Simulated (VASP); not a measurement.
The cell holds one W (bcc) (110) slab, with vacuum along c, ions free to move until forces fall under 0.03 eV/Å, no reconstruction beyond this cell, dipole correction on.

Input:

```
CELL_PARAMETERS angstrom
      2.76018     0.00000     0.00000
     -0.92006     2.60232     0.00000
      0.00000     0.00000    26.39740
ATOMIC_POSITIONS crystal
  W  0.50000 0.50000 0.33241
  W  0.00000 0.00000 0.41460
  W  0.50000 0.50000 0.50000
  W  0.00000 0.00000 0.58540
  W  0.50000 0.50000 0.66759
```

The numbers are results of PBE GGA, VASP's PBE PAW potentials (set 64) (plane waves; VASP), not measurements. Run with 400 eV cut-off, 11×11×1 Γ-centred mesh, first-order Methfessel-Paxton smearing of 0.10 eV, potentials W_sv.

Slab and bulk use different k-meshes, so the surface energy is good to a few per cent at best. Unless said otherwise, spin-orbit coupling is left out, though it shifts the bands of the heavy elements here.

**Question.** Predict its surface energy, work function, band gap (on the k-mesh).

**Answer.** 
The surface energy is 3.26 J/m² and the work function comes out as 4.76 eV. The band gap (on the k-mesh) is none (metal, semimetal or under 0.01 eV).

Measured: work function 5.25 eV (computed value off by -0.49 eV), as given by Richard Tran et al., Surface Science (2019), arXiv:1902.07811.

The cell is a thin slab with vacuum, built from W (bcc): (110) face.
